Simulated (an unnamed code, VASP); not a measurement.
## NiS in two plane-wave programs

Aim: how closely do two programs agree when they are given the same cell, functional and k mesh?

Main program and level: unnamed code; plane waves, with VASP 6.6.1 beside it; single point at PBEsol.

The database entry behind the starting cell differs from later determinations by our own check (about 0.4 % short), so it need not match the best structure at ambient conditions.

### 1. The structure

The structure is hexagonal, space group P6_3/mmc (No. 194). Conventional cell: a = 3.425 Å, b = 3.425 Å, c = 5.340 Å, α = 90.00°, β = 90.00°, γ = 120.00°. Ni has 6 S at 2.39 Å and 2 Ni at 2.67 Å nearest. S has 6 Ni at 2.39 Å nearest. Farther neighbours and most contacts between anions are not listed.

Structure file:

```xyz
4
Lattice="3.4250 0.0000 0.0000 -1.7125 2.9661 0.0000 0.0000 0.0000 5.3400" Properties=species:S:1:pos:R:3 pbc="T T T"
Ni    0.0000    0.0000    2.6700
Ni    0.0000    0.0000    0.0000
S     1.7125    0.9887    4.0050
S     0.0000    1.9774    1.3350
```

### 2. VASP: single point, PBEsol

With cell and atoms fixed, the geometry can't cause a difference; cores, projectors, grids and the points listed under the comparison can.

Lines of VASP's logs that name or quote its potential files are left out.

INCAR

```
SYSTEM = NiS
PREC = Accurate
ENCUT = 350
EDIFF = 1E-06
NELM = 150
ISMEAR = 0
SIGMA = 0.05
LREAL = .FALSE.
ALGO = Normal
GGA = PS
NBANDS = 24
ISPIN = 2
MAGMOM = 1 -1 0 0
LMAXMIX = 4
LORBIT = 11
LWAVE = .TRUE.
LCHARG = .TRUE.
KPAR = 2
AMIX = 0.2
BMIX = 1E-04
AMIX_MAG = 0.8
BMIX_MAG = 1E-04
```

POSCAR

```
NiS
1.0
    3.4250000000      0.0000000000      0.0000000000
   -1.7125000000      2.9661370080      0.0000000000
    0.0000000000      0.0000000000      5.3400000000
Ni Ni S
1 1 2
Direct
    0.0000000000      0.0000000000      0.5000000000
    0.0000000000      0.0000000000      0.0000000000
    0.6666666667      0.3333333333      0.7500000000
    0.3333333333      0.6666666667      0.2500000000
```

KPOINTS

```
Automatic mesh
0
Gamma
5 5 3
0 0 0
```

Potentials, in the order of the species: Ni, Ni and S (PBE family, release 64).

Started as:

```sh
$ mpirun -np 2 vasp_std
```

Numbers of over 12 decimals in the logs are rounded to 6 here.

What it wrote:

```text
[banner, memory and clock lines left out]
running    2 mpi-ranks, on    1 nodes
 distrk:  each k-point on    1 cores,    2 groups
 distr:  one band on    1 cores,    1 groups

 POSCAR found type information on POSCAR NiNiS
 POSCAR found :  3 types and       4 ions
|                                                                             |
|               ----> ADVICE to this user running VASP <----                  |
|                                                                             |
|     You enforced a specific xc type in the INCAR file but a different       |
|     [... a line on the potential file left out ...]
|     I HOPE YOU KNOW WHAT YOU ARE DOING!                                     |
|                                                                             |

 LDA part: xc-table for (Slater+PW92), standard interpolation
 POSCAR, INCAR and KPOINTS ok, starting setup
 FFT: planning ... GRIDC
 FFT: planning ... GRID_SOFT
 FFT: planning ... GRID
 WAVECAR not read
 entering main loop
       N       E                     dE             d eps       ncg     rms          rms(c)
DAV:   1     0.174152136912E+03    0.17415E+03   -0.11045E+04  1160   0.113E+03
DAV:   2    -0.111586418300E+02   -0.18531E+03   -0.17166E+03  1296   0.269E+02
DAV:   3    -0.243277333610E+02   -0.13169E+02   -0.12712E+02  1408   0.817E+01
DAV:   4    -0.247059009001E+02   -0.37817E+00   -0.37725E+00  1384   0.145E+01
DAV:   5    -0.247203018889E+02   -0.14401E-01   -0.14395E-01  1480   0.278E+00    0.204E+01
DAV:   6    -0.226108623122E+02    0.21094E+01   -0.91464E+00  1520   0.549E+01    0.152E+01
DAV:   7    -0.224479687775E+02    0.16289E+00   -0.11617E+00  1568   0.201E+01    0.101E+01
DAV:   8    -0.224126077081E+02    0.35361E-01   -0.12409E-01  1864   0.540E+00    0.393E+00
DAV:   9    -0.224280313192E+02   -0.15424E-01   -0.35396E-02  1736   0.576E+00    0.201E+00
DAV:  10    -0.224136594493E+02    0.14372E-01   -0.23916E-02  1656   0.620E+00    0.744E-01
DAV:  11    -0.224150560937E+02   -0.13966E-02   -0.52651E-03  1688   0.140E+00    0.389E-01
DAV:  12    -0.224162368106E+02   -0.11807E-02   -0.21813E-03  1680   0.970E-01    0.284E-01
DAV:  13    -0.224173027706E+02   -0.10660E-02   -0.17120E-03  1792   0.118E+00    0.140E-01
DAV:  14    -0.224177048613E+02   -0.40209E-03   -0.96118E-04  1848   0.701E-01    0.708E-02
DAV:  15    -0.224178416825E+02   -0.13682E-03   -0.20989E-04  1888   0.342E-01    0.432E-02
DAV:  16    -0.224178925749E+02   -0.50892E-04   -0.11062E-04  1848   0.234E-01    0.293E-02
DAV:  17    -0.224179059970E+02   -0.13422E-04   -0.15872E-05  1632   0.464E-02    0.317E-02
DAV:  18    -0.224179053295E+02    0.66755E-06   -0.91746E-07   872   0.146E-02
   1 F= -.22417905E+02 E0= -.22412347E+02  d E =-.111157E-01  mag=     0.0002
 writing wavefunctions
```

From OUTCAR (step 2):

```text
ion  position               nearest neighbor table
   1  0.000  0.000  0.500-   3 2.39   4 2.39   3 2.39   4 2.39   3 2.39   4 2.39   2 2.67   2 2.67

  LATTYP: Found a hexagonal cell.
 ALAT       =     3.4250000000
 C/A-ratio  =     1.5591240876

 Subroutine GETGRP returns: Found 12 space group operations
 (whereof 12 operations were pure point group operations)

The static configuration has the point symmetry D_3d.

 Found     12 irreducible k-points:

   k-points           NKPTS =     12   k-points in BZ     NKDIM =     12   number of bands    NBANDS=     24

   dimension x,y,z NGX =    24 NGY =   24 NGZ =   36
   dimension x,y,z NGXF=    48 NGYF=   48 NGZF=   72

   ENCUT  =  350.0 eV  25.72 Ry    5.07 a.u.   5.22  5.22  8.15*2*pi/ulx,y,z

   NELECT =      32.0000    total number of electrons

 k-points in reciprocal lattice and weights: Automatic mesh
   0.00000000  0.00000000  0.00000000       0.013
   0.20000000  0.00000000  0.00000000       0.080
   0.40000000  0.00000000  0.00000000       0.080
   0.20000000  0.20000000  0.00000000       0.080
   0.40000000  0.20000000  0.00000000       0.080
   0.00000000  0.00000000  0.33333333       0.027
   0.20000000  0.00000000  0.33333333       0.080
   0.00000000  0.20000000  0.33333333       0.080
   0.40000000  0.00000000  0.33333333       0.080
   0.00000000  0.40000000  0.33333333       0.080
   0.20000000  0.20000000  0.33333333       0.160
   0.40000000  0.20000000  0.33333333       0.160

 average (electrostatic) potential at core
       1 -82.8474       2 -82.8471       3 -84.1486       4 -84.1486

 E-fermi :   8.5319

 spin component 1
 k-point     1 :       0.0000    0.0000    0.0000
  band No.  band energies     occupation
    ...
     12       6.9399      1.00000
     13       6.9907      1.00000
     14       6.9907      1.00000
     15       7.5340      1.00000
     16       8.0275      1.00000
     17       9.9821      0.00000
     18       9.9821      0.00000
     19      12.0850      0.00000
     20      12.7236      0.00000
     21      15.2431      0.00000
    ...

 k-point     2 :       0.2000    0.0000    0.0000
  band No.  band energies     occupation
    ...
     11       6.7988      1.00000
     12       6.8718      1.00000
     13       6.9853      1.00000
     14       7.2025      1.00000
     15       7.9209      1.00000
     16       8.6452      0.00068
     17       8.6525      0.00032
     18       9.7874      0.00000
     19      13.3951      0.00000
     20      14.3644      0.00000
    ...

 k-point     3 :       0.4000    0.0000    0.0000
  band No.  band energies     occupation
    ...
     12       6.8317      1.00000
     13       6.8548      1.00000
     14       7.0349      1.00000
     15       7.4119      1.00000
     16       7.7433      1.00000
     17       9.0998      0.00000
     18       9.9855      0.00000
     19      13.0049      0.00000
     20      13.3675      0.00000
     21      13.5624      0.00000
    ...

 k-point     4 :       0.2000    0.2000    0.0000
  band No.  band energies     occupation
    ...
     11       6.8063      1.00000
     12       6.8389      1.00000
     13       6.9866      1.00000
     14       7.0367      1.00000
     15       7.6928      1.00000
     16       8.5934      0.04090
     17       8.6333      0.00207
     18       8.9851      0.00000
     19      12.7432      0.00000
     20      14.8226      0.00000
    ...

 k-point     5 :       0.4000    0.2000    0.0000
  band No.  band energies     occupation
    ...
     12       6.7666      1.00000
     13       6.8411      1.00000
     14       7.1738      1.00000
     15       7.1897      1.00000
     16       8.0543      1.00000
     17       8.5539      0.26692
     18       8.7162      0.00000
     19      11.6633      0.00000
     20      14.7799      0.00000
     21      15.4230      0.00000
    ...

 k-point     6 :       0.0000    0.0000    0.3333
  band No.  band energies     occupation
    ...
     12       6.6409      1.00000
     13       6.6987      1.00000
     14       7.3867      1.00000
     15       8.3242      1.00000
     16       8.3242      1.00000
     17       9.5555      0.00000
     18       9.5555      0.00000
     19      12.9871      0.00000
     20      13.8850      0.00000
     21      15.4846      0.00000
    ...

  Total       -2.1998243     -2.1998243     -4.0313174      0.0000000      0.0000000      0.0000000
  in kB      -64.9689034    -64.9689034   -119.0596322      0.0000000      0.0000000      0.0000000
  external PRESSURE =     -82.9991463 kB  Pullay stress =       0.0000000 kB

  energy-cutoff  :      350.00
  volume of cell :       54.25
      direct lattice vectors                 reciprocal lattice vectors
     3.425000000  0.000000000  0.000000000     0.291970803  0.168569422  0.000000000
    -1.712500000  2.966137008  0.000000000     0.000000000  0.337138843  0.000000000
     0.000000000  0.000000000  5.340000000     0.000000000  0.000000000  0.187265918

 POSITION                                       TOTAL-FORCE (eV/Angst)
 -----------------------------------------------------------------------------------
      0.00000      0.00000      2.67000         0.000000      0.000000      0.000000
      0.00000      0.00000      0.00000         0.000000      0.000000      0.000000
      1.71250      0.98871      4.00500        -0.000000      0.000000      0.000215
     -0.00000      1.97742      1.33500        -0.000000      0.000000     -0.000215
 -----------------------------------------------------------------------------------
    total drift:                               -0.000000      0.000000      0.000000

  FREE ENERGIE OF THE ION-ELECTRON SYSTEM (eV)
  ---------------------------------------------------
  free  energy   TOTEN  =       -22.4179053295 eV

  energy  without entropy=      -22.4067895938  energy(sigma->0) =      -22.41234746

 total charge
# of ion       s       p       d       tot
------------------------------------------
    1        0.389   0.451   8.402   9.241
    2        0.389   0.451   8.401   9.241
    3        1.346   2.262   0.000   3.608
    4        1.346   2.262   0.000   3.608
--------------------------------------------------
tot          3.469   5.425  16.803  25.698

 magnetization (x)
# of ion       s       p       d       tot
------------------------------------------
    1        0.000   0.000   0.010   0.010
    2        0.000   0.000  -0.000   0.000
    3        0.000   0.001   0.000   0.001
    4        0.000   0.001   0.000   0.001
--------------------------------------------------
tot          0.001   0.003   0.010   0.013

[... 6 further parts left out ...]
```

The moments of the start collapse, so the state is non-magnetic; other starts or orders were not tried.

[end of part 1 of 2]

[Lines on the potential files, build, host, timing and source positions are cut from VASP's logs without a mark.]

[Logs are printed without paths, hosts, clocks, repeated set-up lines and the standing remarks that a program may print on its own settings, such as how far it seeks lower states.]

[Hosts, paths, dates, database ids (printed as entryN), source tags and the programs' standing remarks are cut or masked in the printed files.]
